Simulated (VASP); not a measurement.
# InRh (Pm-3m) in VASP: single point with r2SCAN

Aim: the single point of InRh with r2SCAN.

All numbers are computed with VASP 6.6.1; they aren't measurements. Logs are shortened: lines on timing, memory, paths and dates and some standing lists are left out, and cuts for length are marked.

## Step 1: The cell of the first run

The structure is cubic, space group Pm-3m (No. 221). Conventional cell: a = 3.248 Å, b = 3.248 Å, c = 3.248 Å, α = 90.00°, β = 90.00°, γ = 90.00°. In (site symmetry m-3m) has 8 Rh at 2.81 Å and 6 In at 3.25 Å within 3.7 Å. Within 3.7 Å of Rh (site symmetry m-3m) lie 8 In at 2.81 Å and 6 Rh at 3.25 Å.

## Step 2: Single point, r2SCAN

POSCAR reads:

```
InRh
1.0
    3.2478257200      0.0000000000      0.0000000000
    0.0000000000      3.2478257200      0.0000000000
    0.0000000000      0.0000000000      3.2478257200
In Rh
1 1
Direct
    0.5000000000      0.5000000000      0.5000000000
    0.0000000000      0.0000000000      0.0000000000
```

INCAR.step1 reads:

```
SYSTEM = InRh
  PREC = Accurate
  ENCUT = 680
  ISMEAR = -1
  SIGMA = 0.1
  LREAL = .FALSE.
  LASPH = .TRUE.
  NELM = 120
  NBANDS = 22
  GGA = PE
  ALGO = Normal
  EDIFF = 1E-5
  LWAVE = .TRUE.
  LCHARG = .FALSE.
  GGA_COMPAT = .FALSE.
```

INCAR.step2 reads:

```
SYSTEM = InRh
  PREC = Accurate
  ENCUT = 680
  EDIFF = 1E-6
  ISMEAR = -1
  SIGMA = 0.1
  LREAL = .FALSE.
  LASPH = .TRUE.
  NELM = 120
  ALGO = Normal
  ISIF = 2
  LWAVE = .FALSE.
  LCHARG = .FALSE.
  METAGGA = R2SCAN
  LMIXTAU = .TRUE.
  NBANDS = 22
  ISTART = 1
  GGA_COMPAT = .FALSE.
```

KPOINTS reads:

```
regular mesh
0
G
  10 10 10
  0 0 0
```

Potentials or basis: VASP PAW PBE potentials, release 64 (In_d, Rh_sv_GW).

Command:

```sh
cat potpaw_PBE.64/In_d/POTCAR potpaw_PBE.64/Rh_sv_GW/POTCAR > POTCAR
cp INCAR.step1 INCAR
mpirun -np 1 vasp_std > vasp.out
cp INCAR.step2 INCAR
mpirun -np 1 vasp_std > vasp.out
```

OUTCAR:

```text
SYSTEM = InRh
   PREC = Accurate
   ENCUT = 680
   EDIFF = 1E-6
   ISMEAR = -1
   LREAL = .FALSE.
   LASPH = .TRUE.
   NELM = 120
   ISIF = 2
   METAGGA = R2SCAN
   ISTART = 1

 ion  position               nearest neighbor table
   1  0.500  0.500  0.500-   2 2.81   2 2.81   2 2.81   2 2.81   2 2.81   2 2.81   2 2.81   2 2.81

   2  0.000  0.000  0.000-   1 2.81   1 2.81   1 2.81   1 2.81   1 2.81   1 2.81   1 2.81   1 2.81

  LATTYP: Found a simple cubic cell.
 ALAT       =     3.2478257200

  Lattice vectors:

 A1 = (   3.2478257200,   0.0000000000,   0.0000000000)
 A2 = (   0.0000000000,   3.2478257200,   0.0000000000)
 A3 = (   0.0000000000,   0.0000000000,   3.2478257200)

Analysis of symmetry for initial positions (statically):
=====================================================================
 Subroutine PRICEL returns:
 Original cell was already a primitive cell.

 Routine SETGRP: Setting up the symmetry group for a
 simple cubic supercell.

 Subroutine GETGRP returns: Found 48 space group operations
 (whereof 48 operations were pure point group operations)
 out of a pool of 48 trial point group operations.

The static configuration has the point symmetry O_h .

Analysis of symmetry for dynamics (positions and initial velocities):
=====================================================================
 Subroutine PRICEL returns:
 Original cell was already a primitive cell.

 Routine SETGRP: Setting up the symmetry group for a
 simple cubic supercell.

 Subroutine GETGRP returns: Found 48 space group operations
 (whereof 48 operations were pure point group operations)
 out of a pool of 48 trial point group operations.

The dynamic configuration has the point symmetry O_h .

 Subroutine INISYM returns: Found 48 space group operations
 (whereof 48 operations are pure point group operations),
 and found     1 'primitive' translations

----------------------------------------------------------------------------------------

                                     Primitive cell

  volume of cell :      34.2593

  direct lattice vectors                    reciprocal lattice vectors
     3.247825720  0.000000000  0.000000000     0.307898294  0.000000000  0.000000000
     0.000000000  3.247825720  0.000000000     0.000000000  0.307898294  0.000000000
     0.000000000  0.000000000  3.247825720     0.000000000  0.000000000  0.307898294

  length of vectors
     3.247825720  3.247825720  3.247825720     0.307898294  0.307898294  0.307898294

  position of ions in fractional coordinates (direct lattice)
     0.500000000  0.500000000  0.500000000
     0.000000000  0.000000000  0.000000000

  ion indices of the primitive-cell ions
   primitive index   ion index
                 1           1
                 2           2

----------------------------------------------------------------------------------------

 KPOINTS: regular mesh

Automatic generation of k-mesh.
 Grid dimensions read from file:
 generate k-points for:   10   10   10

 Generating k-lattice:

  Cartesian coordinates                     Fractional coordinates (reciprocal lattice)
     0.030789829  0.000000000  0.000000000     0.100000000  0.000000000  0.000000000
     0.000000000  0.030789829  0.000000000     0.000000000  0.100000000  0.000000000
     0.000000000  0.000000000  0.030789829     0.000000000  0.000000000  0.100000000

  Length of vectors
     0.030789829  0.030789829  0.030789829

  Shift w.r.t. Gamma in fractional coordinates (k-lattice)
     0.000000000  0.000000000  0.000000000

 Subroutine IBZKPT returns following result:
 ===========================================

 Found     56 irreducible k-points:

 Following reciprocal coordinates:
            Coordinates               Weight
  0.000000  0.000000  0.000000      1.000000
  0.100000  0.000000  0.000000      6.000000
  0.200000  0.000000  0.000000      6.000000
  0.300000  0.000000  0.000000      6.000000
  0.400000  0.000000  0.000000      6.000000
  0.500000  0.000000  0.000000      3.000000
[... 16 lines left out ...]
  0.200000  0.100000  0.100000     24.000000
  0.300000  0.100000  0.100000     24.000000
 [... further k-points ...]
   k-points           NKPTS =     56   k-points in BZ     NKDIM =     56   number of bands    NBANDS=     22
   number of dos      NEDOS =    301   number of ions     NIONS =      2
   total plane-waves  NPLWV =  21952
   dimension x,y,z NGX =    28 NGY =   28 NGZ =   28
   dimension x,y,z NGXF=    56 NGYF=   56 NGZF=   56
   ions per type =               1   1
   NGX,Y,Z   is equivalent  to a cutoff of  14.33, 14.33, 14.33 a.u.
   NGXF,Y,Z  is equivalent  to a cutoff of  28.66, 28.66, 28.66 a.u.
 SYSTEM =  InRh
   PREC   = accura    normal or accurate (medium, high low for compatibility)
   ISTART =      1    job   : 0-new  1-cont  2-samecut
   ICHARG =      0    charge: 1-file 2-atom 10-const
   ISPIN  =      1    spin polarized calculation?
   LNONCOLLINEAR =      F non collinear calculations
   LSORBIT =      F    spin-orbit coupling
   LASPH  =      T    aspherical Exc in radial PAW
   ENCUT  =  680.0 eV  49.98 Ry    7.07 a.u.   6.91  6.91  6.91*2*pi/ulx,y,z
   NELM   =    120;   NELMIN=  2; NELMDL=  0     # of ELM steps
   EDIFF  = 0.1E-05   stopping-criterion for ELM
   LREAL  =      F    real-space projection
[... 7 lines left out ...]
   TEBEG  =    0.0;   TEEND  =   0.0 temperature during run
   PSTRESS=    0.0 pullay stress
   NELECT =      30.0000    total number of electrons
   NUPDOWN=      -1.0000    fix difference up-down
   EMIN   =  10.00;   EMAX   =-10.00  energy-range for DOS
   EFERMI =   0.00;   METHOD = LEGACY
   ISMEAR =    -1;   SIGMA  =   0.10  broadening in eV -4-tet -1-fermi 0-gaus
   EFERMI_NEDOS =   21; number of points for ismear=-14 and -15
   IALGO  =     38    algorithm
   IMIX   =      4    mixing-type and parameters
     AMIX     =   0.40;   BMIX     =  1.00
     AMIX_MAG =   1.60;   BMIX_MAG =  1.00
  volume/ion in A,a.u.               =      17.13       115.60
  Fermi-wavevector in a.u.,A,eV,Ry     =   1.566231  2.959748 33.376181  2.453080
  Thomas-Fermi vector in A             =   2.668590
   LORBIT       =      0    0 simple, 1 ext, 2 COOP (PROOUT), +10 PAW based schemes
   METAGGA = R2SCAN    functional components
   LHFCALC =     F    Hartree Fock is set to
   AEXX    =    0.0000 exact exchange contribution
   IVDW    =     0    specifies the selected vdW correction
   LEPSILON=     F    determine dielectric tensor
   LRPA    =     F    only Hartree local field effects (RPA)
 non-spin polarized calculation
  energy-cutoff  :      680.00
  volume of cell :       34.26
 maximum number of plane-waves:      1406
 NGX is ok and might be reduce to    28
   NGX = 13   NGY = 13   NGZ = 13

 number of electron      29.9999997 magnetization

 Free energy of the ion-electron system (eV)
  ---------------------------------------------------
  ext. energy  EPLUGINS =         0.00000000
  ---------------------------------------------------
  free energy    TOTEN  =       -46.85518260 eV

  energy without entropy =      -46.81995571  energy(sigma->0) =      -46.83756915

 E-fermi :  10.3421     XC(G=0): -13.6021

 val. band max:       10.2760856445   @ k =   0.5000   0.3000   0.0000
 cond. band min:      10.3473396847   @ k =   0.4000   0.4000   0.0000
 fundamental gap:      0.0712540402
 Fermi energy:        10.3420860494

 k-point     1 :       0.0000    0.0000    0.0000
  band No.  band energies     occupation
      1     -70.0309      2.00000
      2     -37.1433      2.00000
      3     -37.1433      2.00000
      4     -37.1433      2.00000
      5      -5.1346      2.00000
      6      -5.1346      2.00000
[... 14 lines left out ...]
     21      22.0451      0.00000
     22      26.9873      0.00000

 k-point     2 :       0.1000    0.0000    0.0000
  band No.  band energies     occupation
      1     -70.0306      2.00000
      2     -37.1491      2.00000
      3     -37.1429      2.00000
      4     -37.1429      2.00000
      5      -5.1280      2.00000
      6      -5.0969      2.00000
[... 14 lines left out ...]
     21      23.0916      0.00000
     22      26.7800      0.00000

 k-point     3 :       0.2000    0.0000    0.0000
  band No.  band energies     occupation
      1     -70.0297      2.00000
      2     -37.1643      2.00000
      3     -37.1418      2.00000
      4     -37.1418      2.00000
      5      -5.1108      2.00000
      6      -4.9984      2.00000
[... 14 lines left out ...]
     21      25.8337      0.00000
     22      26.3801      0.00000

 k-point     4 :       0.3000    0.0000    0.0000
  band No.  band energies     occupation
      1     -70.0287      2.00000
      2     -37.1830      2.00000
      3     -37.1405      2.00000
      4     -37.1405      2.00000
      5      -5.0895      2.00000
      6      -4.8772      2.00000
[... 14 lines left out ...]
     21      25.7064      0.00000
     22      25.7086      0.00000

 k-point     5 :       0.4000    0.0000    0.0000
  band No.  band energies     occupation
      1     -70.0279      2.00000
      2     -37.1981      2.00000
      3     -37.1394      2.00000
      4     -37.1394      2.00000
      5      -5.0721      2.00000
      6      -4.7838      2.00000
[... 14 lines left out ...]
     21      23.7768      0.00000
     22      23.7768      0.00000

 k-point     6 :       0.5000    0.0000    0.0000
  band No.  band energies     occupation
      1     -70.0275      2.00000
      2     -37.2038      2.00000
      3     -37.1390      2.00000
      4     -37.1390      2.00000
      5      -5.0654      2.00000
      6      -4.7944      2.00000
[... 14 lines left out ...]
     21      22.1201      0.00000
     22      22.2361      0.00000

 k-point     7 :       0.1000    0.1000    0.0000
  band No.  band energies     occupation
      1     -70.0302      2.00000
      2     -37.1489      2.00000
      3     -37.1484      2.00000
      4     -37.1425      2.00000
      5      -5.1067      2.00000
      6      -5.0742      2.00000
[... 324 lines left out ...]
      6      -4.9300      2.00000
[... 14 lines left out ...]
     21      22.6507      0.00000
     22      25.2627      0.00000

 k-point    21 :       0.5000    0.5000    0.0000
  band No.  band energies     occupation
      1     -70.0243      2.00000
      2     -37.1967      2.00000
      3     -37.1967      2.00000
      4     -37.1336      2.00000
      5      -5.0776      2.00000
      6      -4.9240      2.00000
[... 14 lines left out ...]
     21      22.3922      0.00000
     22      25.9291      0.00000

 k-point    22 :       0.1000    0.1000    0.1000
  band No.  band energies     occupation
      1     -70.0299      2.00000
      2     -37.1487      2.00000
      3     -37.1480      2.00000
      4     -37.1480      2.00000
      5      -5.0686      2.00000
      6      -5.0686      2.00000
[... 14 lines left out ...]
     21      23.4801      0.00000
     22      26.4000      0.00000

 k-point    23 :       0.2000    0.1000    0.1000
  band No.  band energies     occupation
      1     -70.0291      2.00000
      2     -37.1633      2.00000
      3     -37.1472      2.00000
      4     -37.1469      2.00000
      5      -5.0538      2.00000
      6      -4.9691      2.00000
[... 14 lines left out ...]
     21      25.2857      0.00000
     22      25.4807      0.00000

 k-point    24 :       0.3000    0.1000    0.1000
  band No.  band energies     occupation
      1     -70.0281      2.00000
      2     -37.1818      2.00000
      3     -37.1457      2.00000
      4     -37.1455      2.00000
      5      -5.0353      2.00000
      6      -4.8465      2.00000
[... 14 lines left out ...]
     21      23.7112      0.00000
     22      24.6622      0.00000

 [... further k-points ...]

------------------------ aborting loop because EDIFF is reached ----------------------------------------

  FORCE on cell =-STRESS in cart. coord.  units (eV):
  Direction    XX          YY          ZZ          XY          YZ          ZX
  --------------------------------------------------------------------------------------
  -------------------------------------------------------------------------------------
  Total       -1.1913853     -1.1913853     -1.1913853      0.0000000      0.0000000     -0.0000000
  in kB      -55.7166067    -55.7166067    -55.7166067      0.0000000      0.0000000     -0.0000000
  external PRESSURE =     -55.7166067 kB  Pullay stress =       0.0000000 kB

 VOLUME and BASIS-vectors are now :
 -----------------------------------------------------------------------------
  energy-cutoff  :      680.00
  volume of cell :       34.26
      direct lattice vectors                 reciprocal lattice vectors
     3.247825720  0.000000000  0.000000000     0.307898294  0.000000000  0.000000000
     0.000000000  3.247825720  0.000000000     0.000000000  0.307898294  0.000000000
     0.000000000  0.000000000  3.247825720     0.000000000  0.000000000  0.307898294

 POSITION                                       TOTAL-FORCE (eV/Angst)
 -----------------------------------------------------------------------------------
      1.62391      1.62391      1.62391         0.000000      0.000000      0.000000
      0.00000      0.00000      0.00000         0.000000      0.000000      0.000000
 -----------------------------------------------------------------------------------
    total drift:                                0.000000      0.000000      0.000000

  FREE ENERGIE OF THE ION-ELECTRON SYSTEM (eV)
  ---------------------------------------------------
  free  energy   TOTEN  =       -46.8551826012 eV

  energy  without entropy=      -46.8199557070  energy(sigma->0) =      -46.83756915
```

It took 3.1 min on 1 thread of Intel Xeon Platinum 8259CL at 2.50GHz (Skylake/Cascade Lake), shared host; peak memory 0.24 GiB.

What came out:

* Free energy: -46.8552 eV
* Pressure: -5.6 GPa
* Band gap on the k mesh: zero (bands 15 and 16 overlap by 2.09 eV)

Caveat: the cell stands under tension; the PAW data sets were made with another functional, which shifts forces and pressure a little; spin-orbit coupling is left out, which moves the levels of the heavy elements.

The gap in the log of VASP goes by the Fermi energy; the results here count the filled bands.